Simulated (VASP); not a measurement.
# SrIr2 (Fd-3m) in VASP: single point with r2SCAN

Aim: the single point of SrIr2 with r2SCAN.

Everything below comes from runs of VASP 6.6.1. Logs are shortened: lines on timing, memory, paths and dates and some standing lists are left out, and cuts for length are marked.

## 1. The cell of the first run

It takes space group Fd-3m (No. 227, cubic). Conventional cell: a = 7.697 Å, b = 7.697 Å, c = 7.697 Å, α = 90.00°, β = 90.00°, γ = 90.00°. Sr (site symmetry -43m) has 12 Ir at 3.19 Å and 4 Sr at 3.33 Å within 4.2 Å. Ir (site symmetry -3m) has 6 Ir at 2.72 Å and 6 Sr at 3.19 Å within 3.6 Å.

## 2. Single point, r2SCAN

POSCAR

```
SrIr2
1.0
    0.0000000000      3.8482654594      3.8482654594
    3.8482654594      0.0000000000      3.8482654594
    3.8482654594      3.8482654594      0.0000000000
Sr Ir
2 4
Direct
    0.2500000000      0.2500000000      0.2500000000
    0.0000000000      0.0000000000      0.0000000000
    0.6250000000      0.1250000000      0.6250000000
    0.6250000000      0.6250000000      0.1250000000
    0.1250000000      0.6250000000      0.6250000000
    0.6250000000      0.6250000000      0.6250000000
```

INCAR.step1

```
  PREC = Accurate
  ENCUT = 520
  ISMEAR = 1
  SIGMA = 0.25
  LREAL = False
  LASPH = True
  NELM = 60
  NBANDS = 37
  GGA = PE
  ALGO = Normal
  EDIFF = 1E-4
  LWAVE = True
  LCHARG = False
```

INCAR.step2

```
  PREC = Accurate
  ENCUT = 520
  EDIFF = 1E-7
  ISMEAR = 1
  SIGMA = 0.25
  LREAL = False
  LASPH = True
  NELM = 60
  ALGO = Normal
  ISIF = 2
  LWAVE = False
  LCHARG = True
  METAGGA = R2SCAN
  LMIXTAU = True
  LELF = True
  LVHAR = True
  NBANDS = 37
  ISTART = 1
```

KPOINTS

```
Automatic mesh
0
Gamma
  10 10 10
```

Potentials or basis: VASP PAW PBE potentials, release 64 (Sr_sv, Ir).

Run with:

```sh
cat potpaw_PBE.64/Sr_sv/POTCAR potpaw_PBE.64/Ir/POTCAR > POTCAR
cp INCAR.step1 INCAR
mpirun -np 1 vasp_std > vasp.out
cp INCAR.step2 INCAR
mpirun -np 1 vasp_std > vasp.out
```

OUTCAR:

```text
PREC = Accurate
   ENCUT = 520
   EDIFF = 1E-7
   ISMEAR = 1
   LREAL = False
   LASPH = True
   NELM = 60
   ISIF = 2
   METAGGA = R2SCAN
   ISTART = 1

 ion  position               nearest neighbor table
   1  0.250  0.250  0.250-   3 3.19   5 3.19   3 3.19   5 3.19   4 3.19   6 3.19   4 3.19   6 3.19
                             6 3.19   3 3.19   4 3.19   5 3.19   2 3.33   2 3.33   2 3.33   2 3.33
   2  0.000  0.000  0.000-   4 3.19   6 3.19   4 3.19   6 3.19   3 3.19   5 3.19   3 3.19   5 3.19
                             6 3.19   5 3.19   4 3.19   3 3.19   1 3.33   1 3.33   1 3.33   1 3.33
   3  0.625  0.125  0.625-   6 2.72   4 2.72   4 2.72   5 2.72   6 2.72   5 2.72   2 3.19   1 3.19
                             2 3.19   1 3.19   2 3.19   1 3.19
   4  0.625  0.625  0.125-   6 2.72   3 2.72   5 2.72   6 2.72   3 2.72   5 2.72   2 3.19   1 3.19
                             2 3.19   1 3.19   1 3.19   2 3.19
   5  0.125  0.625  0.625-   6 2.72   4 2.72   3 2.72   3 2.72   4 2.72   6 2.72   2 3.19   1 3.19
                             2 3.19   1 3.19   1 3.19   2 3.19
   6  0.625  0.625  0.625-   3 2.72   4 2.72   5 2.72   4 2.72   3 2.72   5 2.72   2 3.19   1 3.19
                             2 3.19   1 3.19   2 3.19   1 3.19

  LATTYP: Found a face centered cubic cell.
 ALAT       =     7.6965309188

  Lattice vectors:

 A1 = (   0.0000000000,   3.8482654594,   3.8482654594)
 A2 = (   3.8482654594,   0.0000000000,   3.8482654594)
 A3 = (   3.8482654594,   3.8482654594,   0.0000000000)

Analysis of symmetry for initial positions (statically):
=====================================================================
 Subroutine PRICEL returns:
 Original cell was already a primitive cell.

 Routine SETGRP: Setting up the symmetry group for a
 face centered cubic supercell.

 Subroutine GETGRP returns: Found 48 space group operations
 (whereof 24 operations were pure point group operations)
 out of a pool of 48 trial point group operations.

The static configuration has the point symmetry T_d .
 The point group associated with its full space group is O_h .

Analysis of symmetry for dynamics (positions and initial velocities):
=====================================================================
 Subroutine PRICEL returns:
 Original cell was already a primitive cell.

 Routine SETGRP: Setting up the symmetry group for a
 face centered cubic supercell.

 Subroutine GETGRP returns: Found 48 space group operations
 (whereof 24 operations were pure point group operations)
 out of a pool of 48 trial point group operations.

The dynamic configuration has the point symmetry T_d .
 The point group associated with its full space group is O_h .

 Subroutine INISYM returns: Found 48 space group operations
[... 112 lines left out ...]
   ISYM   =      2    0-nonsym 1-usesym 2-fastsym
   POTIM  = 0.5000    time-step for ionic-motion
   TEBEG  =    0.0;   TEEND  =   0.0 temperature during run
   PSTRESS=    0.0 pullay stress
   NELECT =      56.0000    total number of electrons
   NUPDOWN=      -1.0000    fix difference up-down
   EMIN   =  10.00;   EMAX   =-10.00  energy-range for DOS
   EFERMI =   0.00;   METHOD = LEGACY
   ISMEAR =     1;   SIGMA  =   0.25  broadening in eV -4-tet -1-fermi 0-gaus
   EFERMI_NEDOS =   21; number of points for ismear=-14 and -15
   IALGO  =     38    algorithm
   IMIX   =      4    mixing-type and parameters
     AMIX     =   0.40;   BMIX     =  1.00
     AMIX_MAG =   1.60;   BMIX_MAG =  1.00
  volume/ion in A,a.u.               =      19.00       128.19
  Fermi-wavevector in a.u.,A,eV,Ry     =   1.291802  2.441151 22.704741  1.668751
  Thomas-Fermi vector in A             =   2.423549
   LORBIT       =      0    0 simple, 1 ext, 2 COOP (PROOUT), +10 PAW based schemes
   METAGGA = R2SCAN    functional components
   LHFCALC =     F    Hartree Fock is set to
   AEXX    =    0.0000 exact exchange contribution
   IVDW    =     0    specifies the selected vdW correction
   LEPSILON=     F    determine dielectric tensor
   LRPA    =     F    only Hartree local field effects (RPA)
 non-spin polarized calculation
 Methfessel and Paxton  Order N= 1 SIGMA  =   0.25
  energy-cutoff  :      520.00
  volume of cell :      113.98
 maximum number of plane-waves:      3119
   NGX = 21   NGY = 21   NGZ = 21

 number of electron      56.0000001 magnetization

 Free energy of the ion-electron system (eV)
  ---------------------------------------------------
  ext. energy  EPLUGINS =         0.00000000
  ---------------------------------------------------
  free energy    TOTEN  =      -241.70946882 eV

  energy without entropy =     -241.69761285  energy(sigma->0) =     -241.70551683

 E-fermi :   5.9527     XC(G=0): -12.7407

 val. band max:        5.9513996861   @ k =   0.4000   0.2000   0.1000
 cond. band min:       5.9603978708   @ k =  -0.3000   0.1000   0.0000
 fundamental gap:      0.0089981847
 Fermi energy:         5.9526826049

 k-point     1 :       0.0000    0.0000    0.0000
  band No.  band energies     occupation
      1     -29.5831      2.00000
      2     -29.3737      2.00000
      3     -11.3416      2.00000
      4     -11.3416      2.00000
      5     -11.3416      2.00000
      6     -10.8183      2.00000
[... 949 lines left out ...]
     36      10.6442     -0.00000
     37      10.6468     -0.00000

 [... further k-points ...]

------------------------ aborting loop because EDIFF is reached ----------------------------------------

  FORCE on cell =-STRESS in cart. coord.  units (eV):
  Direction    XX          YY          ZZ          XY          YZ          ZX
  --------------------------------------------------------------------------------------
  -------------------------------------------------------------------------------------
  Total        0.6149131      0.6149131      0.6149131     -0.0000000     -0.0000000     -0.0000000
  in kB        8.6436916      8.6436916      8.6436916     -0.0000000     -0.0000000     -0.0000000
  external PRESSURE =       8.6436916 kB  Pullay stress =       0.0000000 kB

 VOLUME and BASIS-vectors are now :
 -----------------------------------------------------------------------------
  energy-cutoff  :      520.00
  volume of cell :      113.98
      direct lattice vectors                 reciprocal lattice vectors
     0.000000000  3.848265459  3.848265459    -0.129928667  0.129928667  0.129928667
     3.848265459  0.000000000  3.848265459     0.129928667 -0.129928667  0.129928667
     3.848265459  3.848265459  0.000000000     0.129928667  0.129928667 -0.129928667

 POSITION                                       TOTAL-FORCE (eV/Angst)
 -----------------------------------------------------------------------------------
      1.92413      1.92413      1.92413        -0.000000      0.000000      0.000000
      0.00000      0.00000      0.00000         0.000000      0.000000     -0.000000
      2.88620      4.81033      2.88620         0.000000     -0.000000      0.000000
      2.88620      2.88620      4.81033         0.000000     -0.000000     -0.000000
      4.81033      2.88620      2.88620        -0.000000     -0.000000      0.000000
      4.81033      4.81033      4.81033        -0.000000     -0.000000     -0.000000
 -----------------------------------------------------------------------------------
    total drift:                                0.000000      0.000000      0.000000

  FREE ENERGIE OF THE ION-ELECTRON SYSTEM (eV)
  ---------------------------------------------------
  free  energy   TOTEN  =      -241.7094688156 eV

  energy  without entropy=     -241.6976128539  energy(sigma->0) =     -241.70551683
```

OUTCAR.step1:

```text
PREC = Accurate
   ENCUT = 520
   ISMEAR = 1
   LREAL = False
   LASPH = True
[... 1203 lines left out ...]
      2.88620      4.81033      2.88620        -0.000000      0.000000      0.000000
      2.88620      2.88620      4.81033        -0.000000      0.000000      0.000000
      4.81033      2.88620      2.88620        -0.000000     -0.000000      0.000000
      4.81033      4.81033      4.81033        -0.000000     -0.000000      0.000000
 -----------------------------------------------------------------------------------
    total drift:                                0.000000      0.000000      0.000000

  FREE ENERGIE OF THE ION-ELECTRON SYSTEM (eV)
  ---------------------------------------------------
  free  energy   TOTEN  =       -40.2154083969 eV

  energy  without entropy=      -40.2097572382  energy(sigma->0) =      -40.21352468
```

It took 8.7 min on 1 thread of Intel Xeon Platinum 8375C at 2.90GHz (Ice Lake), shared host; peak memory 0.37 GiB.

Results:

- Free energy: -241.7095 eV
- Pressure: 0.9 GPa
- Band gap on the k mesh: zero (bands 28 and 29 overlap by 1.25 eV)

Levels at points of the mesh, in eV from the Fermi level:
```csv
k point,band 24,band 25,band 26,band 27,band 28,band 29,band 30,band 31,band 32,band 33
"(0.00, 0.00, 0.00)",-0.31,-0.19,-0.19,1.03,1.03,1.31,1.48,1.48,1.48,2.43
"(0.50, 0.00, 0.00)",-1.80,-0.45,-0.45,-0.42,0.03,0.03,2.04,2.43,2.77,2.77
"(0.50, 0.50, 0.00)",-2.08,-1.69,-1.69,-0.32,-0.32,-0.15,-0.15,2.11,2.11,4.20
```

Caveat: the PAW data sets were made with another functional, which shifts forces and pressure a little; spin-orbit coupling is left out, which moves the levels of the heavy elements.
